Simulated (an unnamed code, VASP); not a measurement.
# MoSe2 in two plane-wave programs

Aim: how closely do two programs agree when they are given the same cell, functional and k mesh? The structure shown is the end of the unnamed-code relaxation below.

Main program and level: unnamed code; plane waves, with VASP 6.6.1 beside it; PBE with D3(BJ).

### Step 1. The starting structure

It takes space group P6_3/mmc (No. 194, hexagonal). Conventional cell: a = 3.273 Å, b = 3.273 Å, c = 13.115 Å, α = 90.00°, β = 90.00°, γ = 120.00°. Nearest to Mo lie 6 Se at 2.53 Å. Nearest to Se lie 3 Mo at 2.53 Å. Farther neighbours and most contacts between anions are not listed.

### Step 2. The unnamed code: relaxation, PBE with D3(BJ)

The unnamed code runs on its PAW soft_1 files.

This run makes the geometry at which the two programs are then compared.

input.yaml reads:

```yaml
crystal:
  lattice:
    - [3.2520840575, 0.0, 0.0]
    - [-1.6260420287, 2.816387409, 0.0]
    - [0.0, 0.0, 13.11503841]
  atoms:
    - { symbol: Mo, position: [0.3333333, 0.6666667, 0.25] }
    - { symbol: Mo, position: [0.6666667, 0.3333333, 0.75] }
    - { symbol: Se, position: [0.3333333, 0.6666667, 0.6185384] }
    - { symbol: Se, position: [0.6666667, 0.3333333, 0.1185384] }
    - { symbol: Se, position: [0.3333333, 0.6666667, 0.8814616] }
    - { symbol: Se, position: [0.6666667, 0.3333333, 0.3814616] }
kpoints:
  mp_grid: { grid: [10, 10, 3] }
scf:
  occupations: { method: fermi_dirac, width: 0.02 }
hamiltonian:
  xc: pbe
  pseudopotentials: { kind: paw, paw: { folder: soft_1 } }
  dispersion: d3bj
basis:
  ecutwfc: 600
output:
  forces: true
  stress: true
  write_density: true
  write_potential: true
  elf: true
  volumetric_format: npy
relax:
  f_tol: 0.005
  max_steps: 70
  cell: { stress_tol: 0.02, p_target: 0, fix: [c, alpha, beta, gamma] }
```

Run with:

```bash
$ dft run input.yaml --threads 4 --pin off --max-ram 10240MiB --backend cpu --events-out ev --progress --plain --runs-dir out
```

Numbers of over 12 decimals in the logs are rounded to 6 here.

Output:

```text
Warning: crystal.symmetry: narrowed to the stabiliser of the fixed cell quantities (relax.cell.fix) — unitary ops 24 → 8. The narrowing is safe, since a smaller group never makes results wrong: the run goes on under it, on as many k-points as the starting group would need, or more. Excluded: 16 operations that would move a fixed cell quantity at a test strain (relax.cell.fix fixes c, alpha, beta, gamma). The cell can leave their symmetry as it relaxes.
Engine: dft, aarch64-unknown-linux-gnu
Pseudopotentials: kind: paw
Pseudopotential: Mo, paw, valence charge 14, recommended cutoff 420 eV (normal), soft_1/Mo.paw
Pseudopotential: Se, paw, valence charge 16, recommended cutoff 420 eV (normal), soft_1/Se.paw
Functional definition: PBE
  parameter kappa = 0.804
  parameter beta = 0.066725
  exchange = pbe_x(kappa = kappa, mu = beta*pi^2/3)
  correlation = pbe_c(beta = beta)
Crystal: 6 atoms, lattice volume = 120.122 Å³
Basis set: ecut = 600 eV, 4073 PW (Γ), exchange–correlation on 54×54×216 points (8 copies of the dense FFT grid, shifted against one another)
Bands: 56, of which v1, the nominal top of the filled ones, is band 46 counted from 1 (45 counted from 0)
Symmetry: 8 space group operations
k-points: 62 of 300
Non-local potential: Mo, projectors of the file, l = 0: 3, l = 1: 2, l = 2: 2, l = 3: 1
Non-local potential: Se, projectors of the file, l = 0: 2, l = 1: 2, l = 2: 3, l = 3: 1
PAW form: soft (Blöchl's): semilocal exchange-correlation on the pseudo side does not see the compensation charge
PAW one-centre angular grid: Mo, 590 points (default); XC on 64 Gauss nodes
PAW one-centre angular grid: Se, 590 points (default); XC on 64 Gauss nodes
Initial density: superposition of atomic densities (chi_scale 0.1, normalization cell, long waves kept (reshape's long-wave potential 0.10 eV rms))
Initial wavefunctions: pseudopotential atomic-orbital guess
Functional: x = pbe(κ = 0.804, μ = 0.219515), c = pbe(β = 0.066725)
SCF iter   1: F=—  HF=-31796.816412 eV  |F-HF|=—  |Δ(HF+E_count)|=         —  Δρ=4.24e-2  dr2=6.97e0  ethr=3.10e-3  ⟨swp⟩=6.3  Hψ=12332  notcnv=0  defer=2
preconditioner: auto → Resta (q_TF=auto, 2.610 Å⁻¹)  ε∞=6.6  [insulator: Δε(μ)=0.806 eV  Ē_g=8.613 eV  σ=0.020 eV  W_gap=1.00  n_scr=40 (ndim 8)  ℏωp=20.3 eV  f_vac=0.015  D(μ)=0.00/eV (n_scr^D=0)  ε∞_Penn≈6.6]
SCF iter   2: F=—  HF=-31795.675794 eV  |F-HF|=—  |Δ(HF+E_count)|=    1.14e0  Δρ=2.80e-2  dr2=1.56e0  ethr=3.10e-3  ⟨swp⟩=2.1  Hψ=4924  notcnv=0  defer=124
SCF iter   3: F=—  HF=-31795.368662 eV  |F-HF|=—  |Δ(HF+E_count)|=   3.07e-1  Δρ=1.77e-2  dr2=1.28e0  ethr=1.70e-3  ⟨swp⟩=2.6  Hψ=5388  notcnv=0  defer=124
SCF iter   4: F=—  HF=-31795.216797 eV  |F-HF|=—  |Δ(HF+E_count)|=   1.52e-1  Δρ=3.98e-3  dr2=2.16e-2  ethr=1.39e-3  ⟨swp⟩=2.0  Hψ=4500  notcnv=0  defer=124
SCF iter   5: F=—  HF=-31795.218560 eV  |F-HF|=—  |Δ(HF+E_count)|=   1.76e-3  Δρ=9.73e-4  dr2=3.62e-3  ethr=2.35e-5  ⟨swp⟩=2.0  Hψ=5180  notcnv=0  defer=124
SCF iter   6: F=—  HF=-31795.219167 eV  |F-HF|=—  |Δ(HF+E_count)|=   6.06e-4  Δρ=4.06e-4  dr2=2.30e-4  ethr=3.93e-6  ⟨swp⟩=2.0  Hψ=6572  notcnv=0  defer=124
SCF iter   7: F=—  HF=-31795.219146 eV  |F-HF|=—  |Δ(HF+E_count)|=   2.07e-5  Δρ=1.71e-4  dr2=8.64e-5  ethr=2.50e-7  ⟨swp⟩=2.0  Hψ=6076  notcnv=0  defer=124
SCF iter   8: F=—  HF=-31795.219261 eV  |F-HF|=—  |Δ(HF+E_count)|=   1.15e-4  Δρ=6.09e-5  dr2=3.29e-6  ethr=9.39e-8  ⟨swp⟩=2.0  Hψ=4208  notcnv=0  defer=124
SCF iter   9: F=—  HF=-31795.219269 eV  |F-HF|=—  |Δ(HF+E_count)|=   8.38e-6  Δρ=1.26e-5  dr2=2.09e-7  ethr=3.57e-9  ⟨swp⟩=2.1  Hψ=4472  notcnv=0  defer=124
SCF iter  10: F=-31795.219269 eV  HF=-31795.219269 eV  |F-HF|=1.89e-8  |Δ(HF+E_count)|=   2.94e-7  Δρ=4.35e-6  dr2=1.62e-8  ethr=1.09e-10  ⟨swp⟩=8.9  Hψ=20993  notcnv=0
SCF 1 converged in 10 iterations: F = -31795.219269 eV  dr2 = 1.62e-8
  greatest PAW one-centre occupation: 1.000 electrons in one spin orbital (limit 2), on the Se atom at site 4 (counted from 0), in its partial waves of l = 2
relax step   1: F+E_penalty+E_count = -31795.21926929 eV  Δ(F+E_penalty+E_count) = +0.000e0 eV  max|allowed force component| = 5.969e-1 eV/Å  Δτ_max = 0.0000 Å  P = -2.405 GPa  Ω = 120.122 Å³  fix = [c, alpha, beta, gamma]  reactions: c -6.431 GPa; gamma +0.000 GPa/rad  (10 SCF iters, dr2 threshold 1.00e-7 eV, accepted)
[...]
relax step   5: F+E_penalty+E_count = -31795.27072746 eV  Δ(F+E_penalty+E_count) = -2.393e-6 eV  max|allowed force component| = 4.593e-5 eV/Å  Δτ_max = 0.0001 Å  P = -0.488 GPa  Ω = 121.637 Å³  energy of the carried Pulay correction = -2.013e-5 eV  fix = [c, alpha, beta, gamma]  reactions: c -1.459 GPa; gamma -0.000 GPa/rad  (6 SCF iters, dr2 threshold 2.33e-9 eV, accepted)
[...]
relax step   6: F+E_penalty+E_count = -31795.27074756 eV  Δ(F+E_penalty+E_count) = -2.010e-5 eV  max|allowed force component| = 4.260e-5 eV/Å  Δτ_max = 0.0000 Å  P = -0.488 GPa  Ω = 121.637 Å³  fix = [c, alpha, beta, gamma]  reactions: c -1.459 GPa; gamma +0.000 GPa/rad  stress off target by 2.44e-3 GPa on what of the cell is left free  SCF on the basis re-selected at this cell (its energy is not comparable with the rows above)  (6 SCF iters)
basis re-selected at this cell: Δ(F+E_penalty+E_count) = -2.010e-5 eV, ΔP = +0.000 GPa vs the last step (what re-selecting the basis moved, of the pressure what is left beyond the Pulay correction that the steps carried, after the strain that the cell walked since its last selection, with what the two solves' SCF thresholds leave and, on support functions, any second-order correction that the steps lacked; it is no m [...]
SCF converged after 6 iterations
Free energy (F): -31795.270748 eV
Harris-Foulkes:  -31795.270748 eV  (|F-HF|=0.00e0)
Internal energy: -31795.270748 eV  (E = F + TS)
E sigma→0 (E₀):  -31795.270748 eV
Fermi energy:    12.345275 eV
--- Per-component energies (eV) ---
  E_band       = -1666.967904
  E_kinetic    = 1289.934356
  E_local      = -12814.007137  (includes V_loc(G=0)·N_el)
  E_nonlocal   = -1119.475327
  E_hartree    = 6426.153112
  E_xc         = -694.953858
  E_vxc        = -803.865036  (∫ρ·V_xc dr)
  E_paw        = -14944.033961  (= ΣΔE_a)
  E_vpaw       = -1071.861227  (= ΣTr[D̂ρ^β])
  E_aug_tail   = 0.000017  (compensation charges beyond the density's cutoff)
  E_ewald      = -9936.089534
  E_disp       = -2.798415  (pairwise vdW)
  E_smearing   = -0.000000  (= −TS)
  E_closure    = -0.000000  (closes the sum)
  Σ components = -31795.270748   (vs F -31795.270748, Δ=0.00e0)
--- Forces (eV/Å), atoms counted from 1 ---
  atom   1  Mo     0.00000000    -0.00000000     0.00000000
  atom   2  Mo    -0.00000000     0.00000000     0.00000000
  atom   3  Se     0.00000000    -0.00000000    -0.00004260
  atom   4  Se    -0.00000000     0.00000000    -0.00004260
  atom   5  Se     0.00000000    -0.00000000     0.00004260
  atom   6  Se    -0.00000000     0.00000000     0.00004260
  max |Σ_I F_I| component: 6.94e-18 eV/Å
--- Stress (GPa, compression-positive) ---
       -0.002437      -0.000000       0.000000
       -0.000000      -0.002437       0.000000
        0.000000       0.000000      -1.458679
  P = ⅓ Tr σ = -0.4879 GPa (-4.879 kbar)
--- Band table (eV; the first three rows and the last of 62) ---
  k-point 0: bands = [... 42 lower, 10.5783, 10.8345, 11.0328, 11.8971, 14.5368, 14.5368, 14.5994, 14.5994, ... 6 higher]
  k-point 1: bands = [... 42 lower, 10.5683, 10.5683, 11.5273, 11.8153, 14.5438, 14.5438, 14.5695, 14.5695, ... 6 higher]
  k-point 2: bands = [... 42 lower, 10.5420, 10.8693, 11.2912, 11.6954, 14.1953, 14.2172, 14.2771, 14.3746, ... 6 higher]
  k-point 61: bands = [... 42 lower, 10.8527, 10.8838, 10.9879, 11.0998, 13.6284, 13.6479, 13.9469, 14.1151, ... 6 higher]
--- Relaxed structure (5 steps of the walk, 4 accepted, 1 SCFs on fresh bases) ---
  F+E_penalty+E_count = -31795.27074756 eV   max|allowed force component| = 4.260e-5 eV/Å   (the final SCF, on the basis selected at the relaxed cell)
  cell:  # Å, volume = 121.6373 Å³
    - [3.272528, -2.9048974194596864e-11, 0.0]
    - [-1.636264, 2.834092, 0.0]
    - [0.0, 0.0, 13.11503841]
  atoms:
    - { symbol: Mo, position: [0.333333, 0.666667, 0.250000] }
    - { symbol: Mo, position: [0.666667, 0.333333, 0.75] }
    - { symbol: Se, position: [0.333333, 0.666667, 0.621907] }
    - { symbol: Se, position: [0.666667, 0.333333, 0.121907] }
    - { symbol: Se, position: [0.333333, 0.666667, 0.878093] }
    - { symbol: Se, position: [0.666667, 0.333333, 0.378093] }
```

Together with a second run for the bands (not shown), it took 62 s on 4 threads of Arm Neoverse V1, shared host.

### Step 3. VASP: single point, PBE with D3(BJ)

The same cell, functional, mesh and smearing now go to VASP, with its own data sets.

Lines of VASP's logs that name or quote its potential files are left out.

INCAR reads:

```
SYSTEM = MoSe2
PREC = Accurate
ENCUT = 500
EDIFF = 1E-06
NELM = 120
ISMEAR = -1
SIGMA = 0.02
LREAL = .FALSE.
ALGO = Normal
GGA = PE
IVDW = 12
NBANDS = 32
LASPH = .TRUE.
LORBIT = 11
LWAVE = .FALSE.
LCHARG = .FALSE.
ISIF = 2
GGA_COMPAT = .FALSE.
EFERMI = MIDGAP
KPAR = 2
```

POSCAR reads:

```
MoSe2
1.0
    3.2725277915      0.0000000000      0.0000000000
   -1.6362638957      2.8340922021      0.0000000000
    0.0000000000      0.0000000000     13.1150384100
Mo Se
2 4
Direct
    0.3333333329      0.6666666671      0.2500000000
    0.6666666671      0.3333333329      0.7500000000
    0.3333333337      0.6666666663      0.6219071208
    0.6666666663      0.3333333337      0.1219071208
    0.3333333337      0.6666666663      0.8780928792
    0.6666666663      0.3333333337      0.3780928792
```

KPOINTS reads:

```
Automatic mesh
0
Gamma
10 10 3
0 0 0
```

PAW data sets: Mo_sv and Se (PBE family, release 64).

Run with:

```bash
$ mpirun -np 2 vasp_std
```

Output:

```text
[banner, memory and clock lines left out]
running    2 mpi-ranks, on    1 nodes
 distrk:  each k-point on    1 cores,    2 groups
 distr:  one band on    1 cores,    1 groups

 POSCAR found type information on POSCAR MoSe
 POSCAR found :  2 types and       6 ions
 LDA part: xc-table for (Slater+PW92), standard interpolation
 POSCAR, INCAR and KPOINTS ok, starting setup
 FFT: planning ... GRIDC
 FFT: planning ... GRID_SOFT
 FFT: planning ... GRID
 WAVECAR not read
 entering main loop
       N       E                     dE             d eps       ncg     rms          rms(c)
DAV:   1     0.424569212231E+03    0.42457E+03   -0.28501E+04  2032   0.147E+03
DAV:   2    -0.187606901897E+02   -0.44333E+03   -0.43264E+03  2248   0.369E+02
DAV:   3    -0.413394985879E+02   -0.22579E+02   -0.22279E+02  2248   0.714E+01
DAV:   4    -0.418078744751E+02   -0.46838E+00   -0.46649E+00  2232   0.992E+00
DAV:   5    -0.418158549026E+02   -0.79804E-02   -0.79754E-02  2184   0.124E+00    0.251E+01
DAV:   6    -0.406083542557E+02    0.12075E+01   -0.13949E+01  1936   0.199E+01    0.751E+00
DAV:   7    -0.402469464526E+02    0.36141E+00   -0.90957E+00  2000   0.141E+01    0.670E+00
DAV:   8    -0.398694372211E+02    0.37751E+00   -0.14343E+00  2240   0.631E+00    0.174E+00
DAV:   9    -0.398740190538E+02   -0.45818E-02   -0.13520E-01  2280   0.181E+00    0.101E+00
DAV:  10    -0.398691862075E+02    0.48328E-02   -0.29490E-02  2264   0.101E+00    0.134E-01
DAV:  11    -0.398694383884E+02   -0.25218E-03   -0.10572E-03  2192   0.173E-01    0.590E-02
DAV:  12    -0.398694254881E+02    0.12900E-04   -0.29249E-04  2296   0.977E-02    0.173E-02
DAV:  13    -0.398694433725E+02   -0.17884E-04   -0.44139E-05  2192   0.344E-02    0.147E-02
DAV:  14    -0.398694443029E+02   -0.93044E-06   -0.10469E-05  2096   0.169E-02    0.264E-03
DAV:  15    -0.398694443350E+02   -0.32101E-07   -0.32277E-07  1376   0.308E-03
   1 F= -.42667155E+02 E0= -.42667155E+02  d E =-.193787E-11
```

From OUTCAR (step 3):

```text
ion  position               nearest neighbor table
   1  0.333  0.667  0.250-   4 2.53   6 2.53   4 2.53   6 2.53   4 2.53   6 2.53
   2  0.667  0.333  0.750-   3 2.53   5 2.53   3 2.53   5 2.53   3 2.53   5 2.53
   3  0.333  0.667  0.622-   2 2.53   2 2.53   2 2.53
   4  0.667  0.333  0.122-   1 2.53   1 2.53   1 2.53
   5  0.333  0.667  0.878-   2 2.53   2 2.53   2 2.53
   6  0.667  0.333  0.378-   1 2.53   1 2.53   1 2.53

  LATTYP: Found a hexagonal cell.
 ALAT       =     3.2725277915
 C/A-ratio  =     4.0076171222

 Subroutine GETGRP returns: Found 24 space group operations
 (whereof 12 operations were pure point group operations)

The static configuration has the point symmetry D_3d.
 The point group associated with its full space group is D_6h.

 Found     28 irreducible k-points:

   k-points           NKPTS =     28   k-points in BZ     NKDIM =     28   number of bands    NBANDS=     32

   dimension x,y,z NGX =    24 NGY =   24 NGZ =   96
   dimension x,y,z NGXF=    48 NGYF=   48 NGZF=  192

   ENCUT  =  500.0 eV  36.75 Ry    6.06 a.u.   5.97  5.97 23.91*2*pi/ulx,y,z

   NELECT =      52.0000    total number of electrons

 k-points in reciprocal lattice and weights: Automatic mesh
   0.00000000  0.00000000  0.00000000       0.003
   0.10000000  0.00000000  0.00000000       0.020
   0.20000000  0.00000000  0.00000000       0.020
   0.30000000  0.00000000  0.00000000       0.020
   0.40000000  0.00000000  0.00000000       0.020
   0.50000000  0.00000000  0.00000000       0.010
   0.10000000  0.10000000  0.00000000       0.020
   0.20000000  0.10000000  0.00000000       0.040
   0.30000000  0.10000000  0.00000000       0.040
[...]
0.40000000  0.20000000  0.33333333       0.040
   0.30000000  0.30000000  0.33333333       0.040

 average (electrostatic) potential at core
       1 -75.5342       2 -75.5342       3 -52.1093       4 -52.1093       5 -52.1093
       6 -52.1093

 E-fermi :   6.7411

 k-point     1 :       0.0000    0.0000    0.0000
  band No.  band energies     occupation
    ...
     22       4.9514      2.00000
     23       4.9514      2.00000
     24       5.2105      2.00000
     25       5.4134      2.00000
     26       6.2774      2.00000
     27       8.9153      0.00000
     28       8.9153      0.00000
     29       8.9776      0.00000
     30       8.9776      0.00000
     31       9.0788      0.00000
    ...

 k-point     2 :       0.1000    0.0000    0.0000
  band No.  band energies     occupation
    ...
     22       4.7288      2.00000
     23       4.9168      2.00000
     24       5.2454      2.00000
     25       5.6729      2.00000
     26       6.0752      2.00000
     27       8.5755      0.00000
     28       8.5951      0.00000
     29       8.6541      0.00000
     30       8.7549      0.00000
     31       8.8520      0.00000
    ...

 k-point     3 :       0.2000    0.0000    0.0000
  band No.  band energies     occupation
    ...
     22       4.4757      2.00000
     23       4.5840      2.00000
     24       5.2118      2.00000
     25       5.3247      2.00000
     26       5.4889      2.00000
     27       7.7051      0.00000
     28       8.2960      0.00000
     29       8.3904      0.00000
     30       8.3975      0.00000
     31       8.6304      0.00000
    ...

 Edisp (eV)   -2.79771

  Total       0.18835     0.18835    -0.84266     0.00000     0.00000     0.00000
  in kB       2.48091     2.48091   -11.09926     0.00000     0.00000     0.00000
  external pressure =       -2.05 kB  Pullay stress =        0.00 kB

  energy-cutoff  :      500.00
  volume of cell :      121.64
      direct lattice vectors                 reciprocal lattice vectors
     3.272527791  0.000000000  0.000000000     0.305574181  0.176423336  0.000000000
    -1.636263896  2.834092202  0.000000000     0.000000000  0.352846671  0.000000000
     0.000000000  0.000000000 13.115038410     0.000000000  0.000000000  0.076248347

 POSITION                                       TOTAL-FORCE (eV/Angst)
 -----------------------------------------------------------------------------------
     -0.00000      1.88939      3.27876         0.000000     -0.000000      0.000000
      1.63626      0.94470      9.83628        -0.000000      0.000000      0.000000
      0.00000      1.88939      8.15634         0.000000     -0.000000     -0.039602
      1.63626      0.94470      1.59882        -0.000000     -0.000000     -0.039602
      0.00000      1.88939     11.51622         0.000000     -0.000000      0.039602
      1.63626      0.94470      4.95870        -0.000000      0.000000      0.039602
 -----------------------------------------------------------------------------------
    total drift:                               -0.000002      0.000001     -0.000000

  FREE ENERGIE OF THE ION-ELECTRON SYSTEM (eV)
  ---------------------------------------------------
  free  energy   TOTEN  =       -42.6671550078 eV

  energy  without entropy=      -42.6671550078  energy(sigma->0) =      -42.66715501

 total charge
# of ion       s       p       d       tot
------------------------------------------
    1        2.274   6.187   3.954  12.415
    2        2.274   6.187   3.954  12.415
    3        1.480   2.330   0.065   3.874
    4        1.480   2.330   0.065   3.874
    5        1.480   2.330   0.065   3.874
    6        1.480   2.330   0.065   3.874
--------------------------------------------------
tot         10.468  21.692   8.166  40.326

[... 3 further parts left out ...]
```

This run has no spin polarisation, so a moment on Mo, if there is one, isn't seen.

### Step 4. Side by side

Known differences besides the potentials themselves: the data sets hold 92 valence electrons in the unnamed code (on its PAW soft_1 files) and 52 in VASP; the cutoff is 600 eV in the unnamed code and 500 eV in VASP; the unnamed code's pressure holds a Pulay correction, VASP's none. Total energies have different zeros and are not compared.

The two programs side by side:

| quantity | unnamed code | VASP | difference |
| --- | --- | --- | --- |
| pressure (GPa) | -0.49 | -0.20 | -0.28 |
| gap on the k mesh (eV) | 0.932 | 0.927 | +0.004 |

The largest component of a force difference here is 40 meV/Å. A gap on the mesh is an upper bound, since the band edges may lie between its points.

### Step 5. What the set-up changes

Further runs change the set-up of one program: the unnamed code's method, potentials or start, or VASP's data sets, cutoff or form of LDA. The table gives the unnamed code less VASP for each quantity, since a change that brings one quantity closer may part another.

| run | r.m.s. force difference (meV/Å) | pressure (GPa) | gap on the k mesh (eV) |
| --- | --- | --- | --- |
| as above | 19 | -0.28 | 0.0041 |
| VASP with the data sets Mo and Se_sv_GW and a cutoff of 620 eV | 18 | 1.6 | -0.012 |

### Step 6. Results

```
r.m.s. force difference (single point, PBE with D3(BJ)) : 19 meV/Å
```

The r.m.s. force difference is 19 meV/Å (single point, PBE with D3(BJ)), beyond the 12 meV/Å picked in this series as the mark of a large difference. The data sets hold unlike numbers of valence electrons (92 in the unnamed code and 52 in VASP), so part of the differences may come from the potentials. Single point, PBE with D3(BJ), VASP with the data sets Mo and Se_sv_GW and a cutoff of 620 eV: the difference in pressure goes from -0.28 to 1.6 GPa; the difference in gap on the k mesh goes from 0.0041 to -0.012 eV. How closely two codes agree says nothing of how well the functional describes the real material.

[Lines on the potential files, build, host, timing and source positions are cut from VASP's logs without a mark.]

[Logs are printed without paths, hosts, clocks, repeated set-up lines and the standing remarks that a program may print on its own settings, such as how far it seeks lower states.]

[Hosts, paths, dates, database ids (printed as entryN), source tags and the programs' standing remarks are cut or masked in the printed files.]

[VASP runs that did not converge can be left out without a line of their own.]
